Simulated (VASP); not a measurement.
# Vibrations of EuTiO3 at several levels of theory

How much do the zone-centre frequencies of EuTiO3 depend on the functional? The starting structure is a measured crystal structure from the Crystallography Open Database. These runs hold a net moment, 7.0 μB a cell; experiment finds antiferromagnetic order in this phase at low temperature (arxiv:0706.1882), so these aren't the modes of its ground state.

Calculated with VASP 6.6.1; Kohn-Sham DFT with plane waves and PAW; LDA+U (Eu f 6 eV, Ti d 4 eV), PBEsol+U (Eu f 6 eV, Ti d 4 eV), PBE+U (Eu f 6 eV, Ti d 4 eV), PBEsol + D3(BJ)+U (Eu f 6 eV, Ti d 4 eV) and r2SCAN+U (Eu f 6 eV, Ti d 4 eV).

## (1) The structure

It takes space group Pm-3m (No. 221, cubic). Conventional cell: a = 3.905 Å, b = 3.905 Å, c = 3.905 Å, α = 90.00°, β = 90.00°, γ = 90.00°. Eu has 12 O at 2.76 Å nearest. Nearest to Ti lie 6 O at 1.95 Å. Nearest to O lie 2 Ti at 1.95 Å and 4 Eu at 2.76 Å. Farther neighbours and most contacts between anions are not listed.

## (2) Modes with LDA+U (Eu f 6 eV, Ti d 4 eV)

LDA, the lowest rung, knows the local density alone. The U is chosen by hand, not computed for this crystal, and pushes the named shell towards whole occupations. The cell comes from a relaxation at this level, not shown (58.56 Å³).

INCAR

```
SYSTEM = EuTiO3
PREC = Accurate
ENCUT = 520
EDIFF = 1E-08
NELM = 150
ISMEAR = 0
SIGMA = 0.03
LREAL = .FALSE.
ALGO = Normal
GGA = CA
NBANDS = 32
ISPIN = 2
MAGMOM = 7 1 0 0 0
LDAU = .TRUE.
LDAUTYPE = 2
LDAUL = 3 2 -1
LDAUU = 6 4 0
LDAUJ = 0 0 0
LDAUPRINT = 1
LASPH = .TRUE.
LMAXMIX = 6
AMIX = 0.2
BMIX = 1E-04
AMIX_MAG = 0.8
BMIX_MAG = 1E-04
LORBIT = 11
LWAVE = .FALSE.
LCHARG = .FALSE.
KPAR = 4
IBRION = 6
NFREE = 2
POTIM = 0.015
NSW = 1
ISIF = 2
```

POSCAR

```
EuTiO3
1.0
    3.8832902841      0.0000000000      0.0000000000
    0.0000000000      3.8832902841      0.0000000000
    0.0000000000      0.0000000000      3.8832902841
Eu Ti O
1 1 3
Direct
    0.0000000000      0.0000000000      0.0000000000
    0.5000000000      0.5000000000      0.5000000000
    0.5000000000      0.0000000000      0.5000000000
    0.0000000000      0.5000000000      0.5000000000
    0.5000000000      0.5000000000      0.0000000000
```

KPOINTS

```
Automatic mesh
0
Gamma
6 6 6
0 0 0
```

PAW data sets: Eu, Ti_sv and O (PBE family, release 64).

Launch:

```
> mpirun -np 4 vasp_std
```

The log of the run:

```text
[banner, memory and clock lines left out]
running    4 mpi-ranks, on    1 nodes
 distrk:  each k-point on    1 cores,    4 groups
 distr:  one band on    1 cores,    1 groups

 POSCAR found type information on POSCAR EuTiO
 POSCAR found :  3 types and       5 ions
|                                                                             |
|               ----> ADVICE to this user running VASP <----                  |
|                                                                             |
|     You enforced a specific xc type in the INCAR file but a different       |
|     [... a line on the potential file left out ...]
|     I HOPE YOU KNOW WHAT YOU ARE DOING!                                     |
|                                                                             |

 LDA part: xc-table for (Slater(with rela. corr.)+CA(PZ))
 , standard interpolation
 POSCAR, INCAR and KPOINTS ok, starting setup
 FFT: planning ... GRIDC
 FFT: planning ... GRID_SOFT
 FFT: planning ... GRID
 WAVECAR not read
 entering main loop
       N       E                     dE             d eps       ncg     rms          rms(c)
DAV:   1     0.456998997433E+03    0.45700E+03   -0.21168E+04  3816   0.595E+03
DAV:   2     0.214821491980E+02   -0.43552E+03   -0.37345E+03  3624   0.807E+02
DAV:   3    -0.472239994447E+02   -0.68706E+02   -0.67607E+02  4360   0.216E+02
DAV:   4    -0.533928984805E+02   -0.61689E+01   -0.61555E+01  5008   0.488E+01
DAV:   5    -0.538676583942E+02   -0.47476E+00   -0.47442E+00  4328   0.144E+01    0.385E+01
DAV:   6    -0.513771260008E+02    0.24905E+01   -0.15818E+01  4240   0.428E+01    0.209E+01
DAV:   7    -0.500227384977E+02    0.13544E+01   -0.13874E+01  4392   0.327E+01    0.152E+01
DAV:   8    -0.501015309636E+02   -0.78792E-01   -0.24990E+00  4120   0.208E+01    0.123E+01
DAV:   9    -0.500687093151E+02    0.32822E-01   -0.44132E-01  4296   0.977E+00    0.867E+00
DAV:  10    -0.500626542773E+02    0.60550E-02   -0.10204E-01  4184   0.388E+00    0.387E+00
DAV:  11    -0.500625299491E+02    0.12433E-03   -0.43184E-02  4472   0.323E+00    0.138E+00
DAV:  12    -0.500632982173E+02   -0.76827E-03   -0.22950E-02  4128   0.132E+00    0.525E-01
DAV:  13    -0.500636522422E+02   -0.35402E-03   -0.47310E-03  4408   0.129E+00    0.473E-01
DAV:  14    -0.500638335616E+02   -0.18132E-03   -0.11020E-03  4280   0.408E-01    0.435E-01
DAV:  15    -0.500638003629E+02    0.33199E-04   -0.10219E-03  4224   0.569E-01    0.132E-01
DAV:  16    -0.500638461132E+02   -0.45750E-04   -0.23385E-04  4344   0.201E-01    0.152E-01
DAV:  17    -0.500638378052E+02    0.83080E-05   -0.10474E-04  4608   0.155E-01    0.609E-02
DAV:  18    -0.500638397998E+02   -0.19946E-05   -0.29980E-05  4608   0.429E-02    0.308E-02
DAV:  19    -0.500638412696E+02   -0.14697E-05   -0.57931E-06  4496   0.189E-02    0.258E-02
DAV:  20    -0.500638427289E+02   -0.14593E-05   -0.41322E-06  4296   0.284E-02    0.103E-02
DAV:  21    -0.500638438017E+02   -0.10729E-05   -0.31224E-06  4336   0.207E-02    0.630E-03
DAV:  22    -0.500638439334E+02   -0.13164E-06   -0.76150E-07  4176   0.781E-03    0.422E-03
DAV:  23    -0.500638439533E+02   -0.19901E-07   -0.18287E-07  4000   0.409E-03    0.351E-03
DAV:  24    -0.500638439596E+02   -0.63610E-08   -0.51974E-08  2872   0.193E-03
   1 F= -.50063844E+02 E0= -.50063844E+02  d E =-.493253E-18  mag=     7.0000
[... from here on, the cycles between the ionic steps are left out ...]
   2 F= -.50063523E+02 E0= -.50063523E+02  d E =-.538831E-18  mag=     7.0000
   3 F= -.50063523E+02 E0= -.50063523E+02  d E =-.287830E-16  mag=     7.0000
   4 F= -.50062679E+02 E0= -.50062679E+02  d E =-.352779E-15  mag=     7.0000
   5 F= -.50062679E+02 E0= -.50062679E+02  d E =-.354290E-15  mag=     7.0000
   6 F= -.50063439E+02 E0= -.50063439E+02  d E =-.489373E-15  mag=     7.0000
   7 F= -.50063439E+02 E0= -.50063439E+02  d E =-.490533E-15  mag=     7.0000
   8 F= -.50061813E+02 E0= -.50061813E+02  d E =-.381333E-15  mag=     7.0000
 Finite differences progress:
  Degree of freedom:   4/  4
  Displacement:        1/  2
  Total:               7/  8
 bond charge predicted
       N       E                     dE             d eps       ncg     rms          rms(c)
DAV:   1    -0.500549583632E+02    0.68550E-02   -0.40200E+00  5160   0.934E+00    0.275E-01
DAV:   2    -0.500631575857E+02   -0.81992E-02   -0.94378E-02  8680   0.335E+00    0.201E-01
DAV:   3    -0.500621774887E+02    0.98010E-03   -0.29694E-03  6296   0.331E-01    0.123E-01
DAV:   4    -0.500618184258E+02    0.35906E-03   -0.17160E-03  7328   0.282E-01    0.504E-02
DAV:   5    -0.500618150641E+02    0.33616E-05   -0.30519E-04  6952   0.145E-01    0.334E-02
DAV:   6    -0.500618159813E+02   -0.91714E-06   -0.49192E-05  8616   0.604E-02    0.197E-02
DAV:   7    -0.500618135774E+02    0.24038E-05   -0.97881E-06  8248   0.261E-02    0.117E-02
DAV:   8    -0.500618136141E+02   -0.36653E-07   -0.35408E-06  7560   0.119E-02    0.664E-03
DAV:   9    -0.500618133762E+02    0.23792E-06   -0.11208E-06  8112   0.879E-03    0.368E-03
DAV:  10    -0.500618133870E+02   -0.10880E-07   -0.30184E-07  7712   0.445E-03    0.157E-03
DAV:  11    -0.500618133894E+02   -0.23765E-08   -0.79791E-08  7808   0.182E-03
   9 F= -.50061813E+02 E0= -.50061813E+02  d E =-.381936E-15  mag=     7.0000
 Finite differences progress:
  Degree of freedom:   4/  4
  Displacement:        2/  2
  Total:               8/  8
```

Run time: 7.2 min. Hardware: 4 MPI ranks of AMD EPYC 7R43, shared host; peak memory 1.6 GiB.

Lines that name or quote the potential files are left out of all logs, and their timing lines are given in words.

(Part 1 of 3 ends here.)

[Lines on the potential files, build, host, timing and source positions are cut from VASP's logs without a mark.]

[Logs are printed without paths, hosts, clocks, repeated set-up lines and the standing remarks that a program may print on its own settings, such as how far it seeks lower states.]

[Hosts, paths, dates, database ids (printed as entryN), source tags and the programs' standing remarks are cut or masked in the printed files.]
